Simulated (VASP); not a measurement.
A run of VASP 6.6.1 is set up as follows.

Contents of INCAR:

```
PREC = Accurate
ENCUT = 600
EDIFF = 1E-6
ISMEAR = 0
SIGMA = 0.03
LREAL = F
LASPH = T
NELM = 150
ALGO = Normal
ISIF = 3
LWAVE = F
LCHARG = F
ISPIN = 2
MAGMOM = 0 0 0 0 0 0 0 0 3 3 3 3
LORBIT = 11
LMAXMIX = 4
GGA = PE
IVDW = 12
IBRION = 2
NSW = 90
EDIFFG = -0.01
AMIX = 0.2
BMIX = 1E-4
AMIX_MAG = 0.8
BMIX_MAG = 1E-4
LATTICE_CONSTRAINTS = .TRUE. .TRUE. .FALSE.
LUSENCCL = F
```

The input KPOINTS:

```
regular mesh
0
Gamma
  9 9 1
```

File POSCAR:

```
CrTe2
1.0
    3.8632595900      0.0000000000      0.0000000000
   -1.9316297900      3.3456809500      0.0000000000
    0.0000000000      0.0000000000     39.6720939700
Te Cr
8 4
Direct
    0.3333333300      0.6666666600      0.2268597200
    0.6666666700      0.3333333400      0.3043306500
    0.3333333300      0.6666666600      0.3831295900
    0.6666666700      0.3333333400      0.4606005300
    0.3333333300      0.6666666600      0.5393994700
    0.6666666700      0.3333333400      0.6168704100
    0.3333333300      0.6666666600      0.6956693500
    0.6666666700      0.3333333400      0.7731402800
    0.0000000000      0.0000000000      0.2655951900
    0.0000000000      0.0000000000      0.4218650600
    0.0000000000      0.0000000000      0.5781349400
    0.0000000000      0.0000000000      0.7344048100
```

Potentials or basis: VASP PAW PBE potentials, release 64 (Te, Cr_pv).

Launch:

```sh
$ cat potpaw_PBE.64/Te/POTCAR potpaw_PBE.64/Cr_pv/POTCAR > POTCAR
$ mpirun -np 1 vasp_std > vasp.out
```

Task: What does it give for the space group after relaxing (to 0.05 Å)?

Result: P-3m1 (No. 164).

Task: Estimate the band gap on the k mesh.

Result: None (metal or under the smearing width).

Task: Estimate the relaxed cell.

Result: a = 3.721 Å, b = 3.721 Å, c = 39.672 Å, α = 90.00°, β = 90.00°, γ = 120.00°.

Forces on the atoms (eV/Å):
```
Te   0.000  0.000  0.006
Te   0.000  0.000 -0.002
Te   0.000  0.000 -0.007
Te   0.000  0.000 -0.001
Te   0.000  0.000  0.001
Te   0.000  0.000  0.007
Te   0.000  0.000  0.002
Te   0.000  0.000 -0.006
Cr   0.000  0.000  0.006
Cr   0.000  0.000 -0.004
Cr   0.000  0.000  0.004
Cr   0.000  0.000 -0.006
```

Caveat: only a ferromagnetic start was run, and an antiferromagnetic order may lie lower in energy. Spin-orbit coupling is left out, which matters for the levels of Te.

Timing: the PBE+D3(BJ) cell relaxation behind this (12 atoms in its input) needed 42 min of wall time on one NVIDIA H100 GPU, with one MPI rank of AMD EPYC 7R13 (Zen 3). The host and GPU were shared, so the time is rough.
